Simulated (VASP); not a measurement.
Here is a VASP 6.6.1 calculation.

File INCAR:

```
PREC     = Accurate       # precision mode
ENCUT    = 520            # plane-wave cutoff, eV
EDIFF    = 1E-6           # SCF threshold, eV
ISMEAR   = -1             # smearing method
SIGMA    = 0.05           # smearing width, eV
LREAL    = F              # projectors in reciprocal space
LASPH    = T              # aspherical terms in the spheres
NELM     = 120            # most SCF steps
ALGO     = Normal         # electronic algorithm
ISIF     = 2              # what is computed and relaxed
LWAVE    = F              # write WAVECAR
LCHARG   = F              # write CHGCAR
ISPIN    = 2              # spin polarisation
MAGMOM   = 0 0 0 4.5 4.5  # initial moments
LORBIT   = 11             # projections on sites
LMAXMIX  = 4              # l up to which the mixer works
GGA      = PE             # functional
```

The input KPOINTS:

```
regular mesh
0
Gamma
  10 10 10
```

POSCAR

```
CsFe2As2
1.0
   -1.8358357573      1.8358357573      8.0064421533
    1.8358357573     -1.8358357573      8.0064421533
    1.8358357573      1.8358357573     -8.0064421533
Cs As Fe
1 2 2
Direct
    0.0000000000      0.0000000000      0.0000000000
    0.3443678800      0.3443678800      0.0000000000
    0.6556321200      0.6556321200      0.0000000000
    0.2500000000      0.7500000000      0.5000000000
    0.7500000000      0.2500000000      0.5000000000
```

Potentials or basis: VASP PAW PBE potentials, release 64 (Cs_sv, As, Fe).

The run is started by

```console
$ cat potpaw_PBE.64/Cs_sv/POTCAR potpaw_PBE.64/As/POTCAR potpaw_PBE.64/Fe/POTCAR > POTCAR
$ mpirun -np 1 vasp_std > vasp.out
```

Estimate the pressure.

0.1 GPa.

What does it give for the site moments?

Cs -0.01; As -0.10; Fe +1.20 μB.

Forces in eV/Å, atoms in the order of the input:
```
Cs   0.000  0.000  0.000
As   0.000  0.000 -0.527
As   0.000  0.000  0.527
Fe   0.000  0.000  0.000
Fe   0.000  0.000  0.000
```

Caveat: the moment fell far below its start of 4.5 μB, so a state of higher moment may lie lower in energy; only a ferromagnetic start was run, and an antiferromagnetic order may lie lower in energy. The run has no spin-orbit coupling, so splittings on Cs are missing.

Time and hardware: the PBE single point behind this (5 atoms in its input) needed 26 min on one MPI rank of AMD EPYC 9R45 (Zen 5). The host was shared, so the time is rough.
